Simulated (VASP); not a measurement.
# TaRu (Cmmm) in VASP: a series of runs

The runs below take TaRu through single point, with PBEsol.

Everything below comes from runs of VASP 6.6.1. Logs are shortened: lines on timing, memory, paths and dates and some standing lists are left out, and cuts for length are marked.

## (1) The cell of the first run

The structure is orthorhombic, space group Cmmm (No. 65). The conventional cell has a = 3.441 Å, b = 4.871 Å, c = 4.495 Å, α = 90.00°, β = 90.00°, γ = 90.00°. Within 3.7 Å of Ta (site symmetry mmm) lie 8 Ru at 2.83 to 3.31 Å and 6 Ta at 2.98 to 3.44 Å. Ru (site symmetry mmm) has 8 Ta at 2.83 to 3.31 Å and 6 Ru at 2.98 to 3.44 Å within 3.7 Å.

## (2) Single point, PBEsol (strain +0.040 along x and y, +0.080 along z)

Input file INCAR:

```
SYSTEM = TaRu
PREC     = Accurate       ! precision mode
ENCUT    = 520            ! plane-wave cutoff, eV
EDIFF    = 1E-6           ! SCF threshold, eV
ISMEAR   = 0              ! smearing method
SIGMA    = 0.15           ! smearing width, eV
LREAL    = .FALSE.        ! projectors in reciprocal space
LASPH    = .TRUE.         ! aspherical terms in the spheres
NELM     = 80             ! most SCF steps
ALGO     = Fast           ! electronic algorithm
ISIF     = 2              ! what is computed and relaxed
LWAVE    = .FALSE.        ! write WAVECAR
LCHARG   = .FALSE.        ! write CHGCAR
GGA      = PS             ! functional
NBANDS   = 20             ! bands
```

Input file KPOINTS:

```
Automatic mesh
0
G
  18 18 12
  0 0 0
```

Input file POSCAR:

```
TaRu
1.0
    1.7202868800     -2.4352775200      0.0000000000
    1.7202868800      2.4352775200      0.0000000000
    0.0000000000      0.0000000000      4.4954168400
Ta Ru
1 1
Direct
    0.5000000000      0.5000000000      0.5000000000
    0.0000000000      0.0000000000      0.0000000000
```

Potentials or basis: VASP PAW PBE potentials, release 64 (Ta_pv, Ru_pv).

Started as:

```
> cat potpaw_PBE.64/Ta_pv/POTCAR potpaw_PBE.64/Ru_pv/POTCAR > POTCAR
> mpirun -np 1 vasp_std > vasp.out
```

OUTCAR:

```text
SYSTEM = TaRu
   PREC = Accurate
   ENCUT = 520
   EDIFF = 1E-6
   ISMEAR = 0
   LREAL = .FALSE.
   LASPH = .TRUE.
   NELM = 80
   ISIF = 2
   GGA = PS

 ion  position               nearest neighbor table
   1  0.500  0.500  0.500-   2 2.83   2 2.83   2 2.83   2 2.83   2 3.31   2 3.31   2 3.31   2 3.31

   2  0.000  0.000  0.000-   1 2.83   1 2.83   1 2.83   1 2.83   1 3.31   1 3.31   1 3.31   1 3.31

  LATTYP: Found a base centered orthorhombic cell.
 ALAT       =     3.4405737600
 B/A-ratio  =     1.4156229105
 C/A-ratio  =     1.3065892940

  Lattice vectors:

 A1 = (   1.7202868800,  -2.4352775200,   0.0000000000)
 A2 = (   1.7202868800,   2.4352775200,   0.0000000000)
 A3 = (   0.0000000000,   0.0000000000,   4.4954168400)

Analysis of symmetry for initial positions (statically):
=====================================================================
 Subroutine PRICEL returns:
 Original cell was already a primitive cell.

 Routine SETGRP: Setting up the symmetry group for a
 base centered orthorhombic supercell.

 Subroutine GETGRP returns: Found  8 space group operations
 (whereof  8 operations were pure point group operations)
 out of a pool of  8 trial point group operations.

The static configuration has the point symmetry D_2h.

Analysis of symmetry for dynamics (positions and initial velocities):
=====================================================================
 Subroutine PRICEL returns:
 Original cell was already a primitive cell.

 Routine SETGRP: Setting up the symmetry group for a
 base centered orthorhombic supercell.

 Subroutine GETGRP returns: Found  8 space group operations
 (whereof  8 operations were pure point group operations)
 out of a pool of  8 trial point group operations.

The dynamic configuration has the point symmetry D_2h.

 Subroutine INISYM returns: Found  8 space group operations
 (whereof  8 operations are pure point group operations),
 and found     1 'primitive' translations

----------------------------------------------------------------------------------------

                                     Primitive cell

  volume of cell :      37.6660

  direct lattice vectors                    reciprocal lattice vectors
     1.720286880 -2.435277520  0.000000000     0.290649197 -0.205315409  0.000000000
     1.720286880  2.435277520  0.000000000     0.290649197  0.205315409  0.000000000
     0.000000000  0.000000000  4.495416840     0.000000000  0.000000000  0.222448782

  length of vectors
     2.981604191  2.981604191  4.495416840     0.355853021  0.355853021  0.222448782

  position of ions in fractional coordinates (direct lattice)
     0.500000000  0.500000000  0.500000000
     0.000000000  0.000000000  0.000000000

  ion indices of the primitive-cell ions
   primitive index   ion index
                 1           1
                 2           2

----------------------------------------------------------------------------------------

 KPOINTS: Automatic mesh

Automatic generation of k-mesh.
 Grid dimensions read from file:
 generate k-points for:   18   18   12

 Generating k-lattice:

  Cartesian coordinates                     Fractional coordinates (reciprocal lattice)
     0.016147178 -0.011406412  0.000000000     0.055555556  0.000000000  0.000000000
     0.016147178  0.011406412  0.000000000     0.000000000  0.055555556  0.000000000
     0.000000000  0.000000000  0.018537398     0.000000000  0.000000000  0.083333333

  Length of vectors
     0.019769612  0.019769612  0.018537398

  Shift w.r.t. Gamma in fractional coordinates (k-lattice)
     0.000000000  0.000000000  0.000000000

 Subroutine IBZKPT returns following result:
 ===========================================

 Found    637 irreducible k-points:

 Following reciprocal coordinates:
            Coordinates               Weight
  0.000000  0.000000  0.000000      1.000000
  0.055556  0.000000  0.000000      4.000000
  0.111111  0.000000  0.000000      4.000000
  0.166667  0.000000  0.000000      4.000000
  0.222222  0.000000  0.000000      4.000000
  0.277778  0.000000  0.000000      4.000000
[... 16 lines left out ...]
 -0.277778  0.055556  0.000000      4.000000
 -0.222222  0.055556  0.000000      4.000000
 [... further k-points ...]
   k-points           NKPTS =    637   k-points in BZ     NKDIM =    637   number of bands    NBANDS=     20
   number of dos      NEDOS =    301   number of ions     NIONS =      2
   total plane-waves  NPLWV =  20736
   dimension x,y,z NGX =    24 NGY =   24 NGZ =   36
   dimension x,y,z NGXF=    48 NGYF=   48 NGZF=   72
   ions per type =               1   1
   NGX,Y,Z   is equivalent  to a cutoff of  13.38, 13.38, 13.31 a.u.
   NGXF,Y,Z  is equivalent  to a cutoff of  26.76, 26.76, 26.63 a.u.
 SYSTEM =  TaRu
   PREC   = accura    normal or accurate (medium, high low for compatibility)
   ISTART =      0    job   : 0-new  1-cont  2-samecut
   ICHARG =      2    charge: 1-file 2-atom 10-const
   ISPIN  =      1    spin polarized calculation?
   LNONCOLLINEAR =      F non collinear calculations
   LSORBIT =      F    spin-orbit coupling
   LASPH  =      T    aspherical Exc in radial PAW
   ENCUT  =  520.0 eV  38.22 Ry    6.18 a.u.   5.54  5.54  8.36*2*pi/ulx,y,z
   NELM   =     80;   NELMIN=  2; NELMDL= -5     # of ELM steps
   EDIFF  = 0.1E-05   stopping-criterion for ELM
   LREAL  =      F    real-space projection
   EDIFFG = 0.1E-04   stopping-criterion for IOM
   NSW    =      0    number of steps for IOM
   IBRION =     -1    ionic relax: 0-MD 1-quasi-New 2-CG
   NFREE  =      0    steps in history (QN), initial steepest desc. (CG)
   ISIF   =      2    stress and relaxation
   ISYM   =      2    0-nonsym 1-usesym 2-fastsym
   POTIM  = 0.5000    time-step for ionic-motion
   TEBEG  =    0.0;   TEEND  =   0.0 temperature during run
   PSTRESS=    0.0 pullay stress
   NELECT =      25.0000    total number of electrons
   NUPDOWN=      -1.0000    fix difference up-down
   EMIN   =  10.00;   EMAX   =-10.00  energy-range for DOS
   EFERMI =   0.00;   METHOD = LEGACY
   ISMEAR =     0;   SIGMA  =   0.15  broadening in eV -4-tet -1-fermi 0-gaus
   EFERMI_NEDOS =   21; number of points for ismear=-14 and -15
   IALGO  =     68    algorithm
   IMIX   =      4    mixing-type and parameters
     AMIX     =   0.40;   BMIX     =  1.00
     AMIX_MAG =   1.60;   BMIX_MAG =  1.00
  volume/ion in A,a.u.               =      18.83       127.09
  Fermi-wavevector in a.u.,A,eV,Ry     =   1.428034  2.698592 27.746085  2.039280
  Thomas-Fermi vector in A             =   2.548139
   LORBIT       =      0    0 simple, 1 ext, 2 COOP (PROOUT), +10 PAW based schemes
   GGA     = PS    functional components
   LHFCALC =     F    Hartree Fock is set to
   AEXX    =    0.0000 exact exchange contribution
   IVDW    =     0    specifies the selected vdW correction
   LEPSILON=     F    determine dielectric tensor
   LRPA    =     F    only Hartree local field effects (RPA)
 non-spin polarized calculation
 RMM-DIIS sequential band-by-band and
 Gauss-broadening in eV      SIGMA  =   0.15
  energy-cutoff  :      520.00
  volume of cell :       37.67
 maximum number of plane-waves:      1034
 NGX is ok and might be reduce to    24
   NGX = 11   NGY = 11   NGZ = 17

 number of electron      24.9999993 magnetization

 Free energy of the ion-electron system (eV)
  ---------------------------------------------------
  ext. energy  EPLUGINS =         0.00000000
  ---------------------------------------------------
  free energy    TOTEN  =       -22.11707168 eV

  energy without entropy =      -22.08241912  energy(sigma->0) =      -22.09974540

 E-fermi :   6.7210     XC(G=0): -12.4327

 val. band max:        6.7207525847   @ k =   0.2222   0.1111   0.1667
 cond. band min:       6.7218217559   @ k =   0.3333   0.1111   0.5000
 fundamental gap:      0.0010691712
 Fermi energy:         6.7210421476

 k-point     1 :       0.0000    0.0000    0.0000
  band No.  band energies     occupation
      1     -35.7726      2.00000
      2     -35.6621      2.00000
      3     -35.5441      2.00000
      4     -28.0146      2.00000
      5     -27.6791      2.00000
      6     -27.5801      2.00000
[... 12 lines left out ...]
     19      16.5325      0.00000
     20      17.8722      0.00000

 k-point     2 :       0.0556    0.0000    0.0000
  band No.  band energies     occupation
      1     -35.7717      2.00000
      2     -35.6648      2.00000
      3     -35.5476      2.00000
      4     -28.0133      2.00000
      5     -27.6882      2.00000
      6     -27.5894      2.00000
[... 12 lines left out ...]
     19      16.4381      0.00000
     20      17.9907      0.00000

 k-point     3 :       0.1111    0.0000    0.0000
  band No.  band energies     occupation
      1     -35.7690      2.00000
      2     -35.6735      2.00000
      3     -35.5567      2.00000
      4     -28.0098      2.00000
      5     -27.7219      2.00000
      6     -27.6083      2.00000
[... 12 lines left out ...]
     19      16.1579      0.00000
     20      18.2137      0.00000

 k-point     4 :       0.1667    0.0000    0.0000
  band No.  band energies     occupation
      1     -35.7648      2.00000
      2     -35.6891      2.00000
      3     -35.5682      2.00000
      4     -28.0045      2.00000
      5     -27.7869      2.00000
      6     -27.6229      2.00000
[... 12 lines left out ...]
     19      15.7035      0.00000
     20      18.0929      0.00000

 k-point     5 :       0.2222    0.0000    0.0000
  band No.  band energies     occupation
      1     -35.7597      2.00000
      2     -35.7117      2.00000
      3     -35.5787      2.00000
      4     -27.9979      2.00000
      5     -27.8742      2.00000
      6     -27.6321      2.00000
[... 12 lines left out ...]
     19      15.1112      0.00000
     20      17.4937      0.00000
[... 353 lines left out ...]
      6     -27.6552      2.00000
[... 12 lines left out ...]
     19      15.9264      0.00000
     20      16.4815      0.00000

 k-point    22 :      -0.3333    0.0556    0.0000
  band No.  band energies     occupation
      1     -35.7612      2.00000
      2     -35.7503      2.00000
      3     -35.5968      2.00000
      4     -28.0457      2.00000
      5     -27.9812      2.00000
      6     -27.6505      2.00000
[... 12 lines left out ...]
     19      15.4455      0.00000
     20      16.3494      0.00000

 k-point    23 :      -0.2778    0.0556    0.0000
  band No.  band energies     occupation
      1     -35.7555      2.00000
      2     -35.7332      2.00000
      3     -35.5916      2.00000
      4     -27.9878      2.00000
      5     -27.9551      2.00000
      6     -27.6459      2.00000
[... 12 lines left out ...]
     19      14.9007      0.00000
     20      17.0324      0.00000

 k-point    24 :      -0.2222    0.0556    0.0000
  band No.  band energies     occupation
      1     -35.7608      2.00000
      2     -35.7062      2.00000
      3     -35.5838      2.00000
      4     -27.9949      2.00000
      5     -27.8595      2.00000
      6     -27.6415      2.00000
[... 12 lines left out ...]
     19      15.5182      0.00000
     20      17.8178      0.00000

 [... further k-points ...]

------------------------ aborting loop because EDIFF is reached ----------------------------------------

  FORCE on cell =-STRESS in cart. coord.  units (eV):
  Direction    XX          YY          ZZ          XY          YZ          ZX
  --------------------------------------------------------------------------------------
  -------------------------------------------------------------------------------------
  Total       -7.7972677     -6.8544189     -9.0228541      0.0000000      0.0000000      0.0000000
  in kB     -331.6681174   -291.5626725   -383.8002163      0.0000000      0.0000000      0.0000000
  external PRESSURE =    -335.6770021 kB  Pullay stress =       0.0000000 kB

 VOLUME and BASIS-vectors are now :
 -----------------------------------------------------------------------------
  energy-cutoff  :      520.00
  volume of cell :       37.67
      direct lattice vectors                 reciprocal lattice vectors
     1.720286880 -2.435277520  0.000000000     0.290649197 -0.205315409  0.000000000
     1.720286880  2.435277520  0.000000000     0.290649197  0.205315409  0.000000000
     0.000000000  0.000000000  4.495416840     0.000000000  0.000000000  0.222448782

 POSITION                                       TOTAL-FORCE (eV/Angst)
 -----------------------------------------------------------------------------------
      1.72029      0.00000      2.24771        -0.000000      0.000000      0.000000
      0.00000      0.00000      0.00000         0.000000      0.000000      0.000000
 -----------------------------------------------------------------------------------
    total drift:                                0.000000     -0.000000      0.000000

  FREE ENERGIE OF THE ION-ELECTRON SYSTEM (eV)
  ---------------------------------------------------
  free  energy   TOTEN  =       -22.1170716840 eV

  energy  without entropy=      -22.0824191250  energy(sigma->0) =      -22.09974540
```

Run time: 3.1 min. Hardware: 1 thread of Intel Xeon 6975P-C (Granite Rapids), shared host; peak memory 0.55 GiB.

Results:

```
Free energy            : -22.1171 eV
Pressure               : -33.6 GPa
Band gap on the k mesh : zero (an odd number of electrons rules out a gap without spin polarisation)
```

Caveat: the cell differs from its parent crystal (strain +0.040 along x and y, +0.080 along z); the cell stands under tension; the PAW data sets were made with another functional, which shifts forces and pressure a little; spin-orbit coupling is left out, which moves the levels of the heavy elements.

## (3) Single point, PBEsol (strain +0.080 along x and y, +0.040 along z)

Input file INCAR:

```
SYSTEM = TaRu
PREC = Accurate
ENCUT = 520
EDIFF = 1E-6
ISMEAR = 0
SIGMA = 0.15
LREAL = .FALSE.
LASPH = .TRUE.
NELM = 80
ALGO = Fast
ISIF = 2
LWAVE = .FALSE.
LCHARG = .TRUE.
GGA = PS
LELF = .TRUE.
LVHAR = .TRUE.
NBANDS = 20
```

Input file KPOINTS:

```
regular mesh
0
G
  18 18 12
  0 0 0
```

Input file POSCAR:

```
TaRu
1.0
    1.7864517600     -2.5289420400      0.0000000000
    1.7864517600      2.5289420400      0.0000000000
    0.0000000000      0.0000000000      4.3289199200
Ta Ru
1 1
Direct
    0.5000000000      0.5000000000      0.5000000000
    0.0000000000      0.0000000000      0.0000000000
```

Potentials or basis: VASP PAW PBE potentials, release 64 (Ta_pv, Ru_pv).

Started as:

```
> cat potpaw_PBE.64/Ta_pv/POTCAR potpaw_PBE.64/Ru_pv/POTCAR > POTCAR
> mpirun -np 1 vasp_std > vasp.out
```

Wall time 2.2 min (1 thread of Intel Xeon 6975P-C (Granite Rapids), shared host); peak memory 0.56 GiB.

Results (log left out):

| Quantity | Value |
| --- | --- |
| Free energy | -21.8638 eV |
| Pressure | -35.9 GPa |
| Band gap on the k mesh | zero (an odd number of electrons rules out a gap without spin polarisation) |

Stress tensor (GPa, compression positive):
```
-34.95   0.00   0.00
  0.00 -34.77   0.00
  0.00   0.00 -38.03
```

Levels at points of the mesh, in eV from the Fermi level:
| k point | band 10 | band 11 | band 12 | band 13 | band 14 | band 15 | band 16 | band 17 |
| --- | --- | --- | --- | --- | --- | --- | --- | --- |
| (0.00, 0.00, 0.00) | -2.27 | -1.29 | -0.33 | -0.03 | 0.93 | 2.29 | 2.82 | 2.87 |
| (0.50, 0.00, 0.00) | -2.25 | -1.28 | -1.14 | -0.64 | -0.11 | 2.21 | 2.36 | 2.86 |
| (0.50, 0.50, 0.00) | -3.29 | 0.13 | 0.66 | 1.55 | 2.48 | 3.08 | 4.27 | 4.79 |
| (0.00, 0.00, 0.50) | -1.42 | -0.93 | -0.91 | -0.58 | -0.47 | 0.38 | 1.72 | 1.98 |
| (0.50, 0.00, 0.50) | -2.37 | -0.33 | 0.51 | 0.65 | 0.76 | 1.64 | 2.76 | 3.08 |
| (0.50, 0.50, 0.50) | -2.23 | -1.68 | -0.85 | 0.09 | 0.71 | 1.49 | 4.70 | 5.33 |

Caveat: the cell differs from its parent crystal (strain +0.080 along x and y, +0.040 along z); the cell stands under tension; the PAW data sets were made with another functional, which shifts forces and pressure a little; spin-orbit coupling is left out, which moves the levels of the heavy elements.
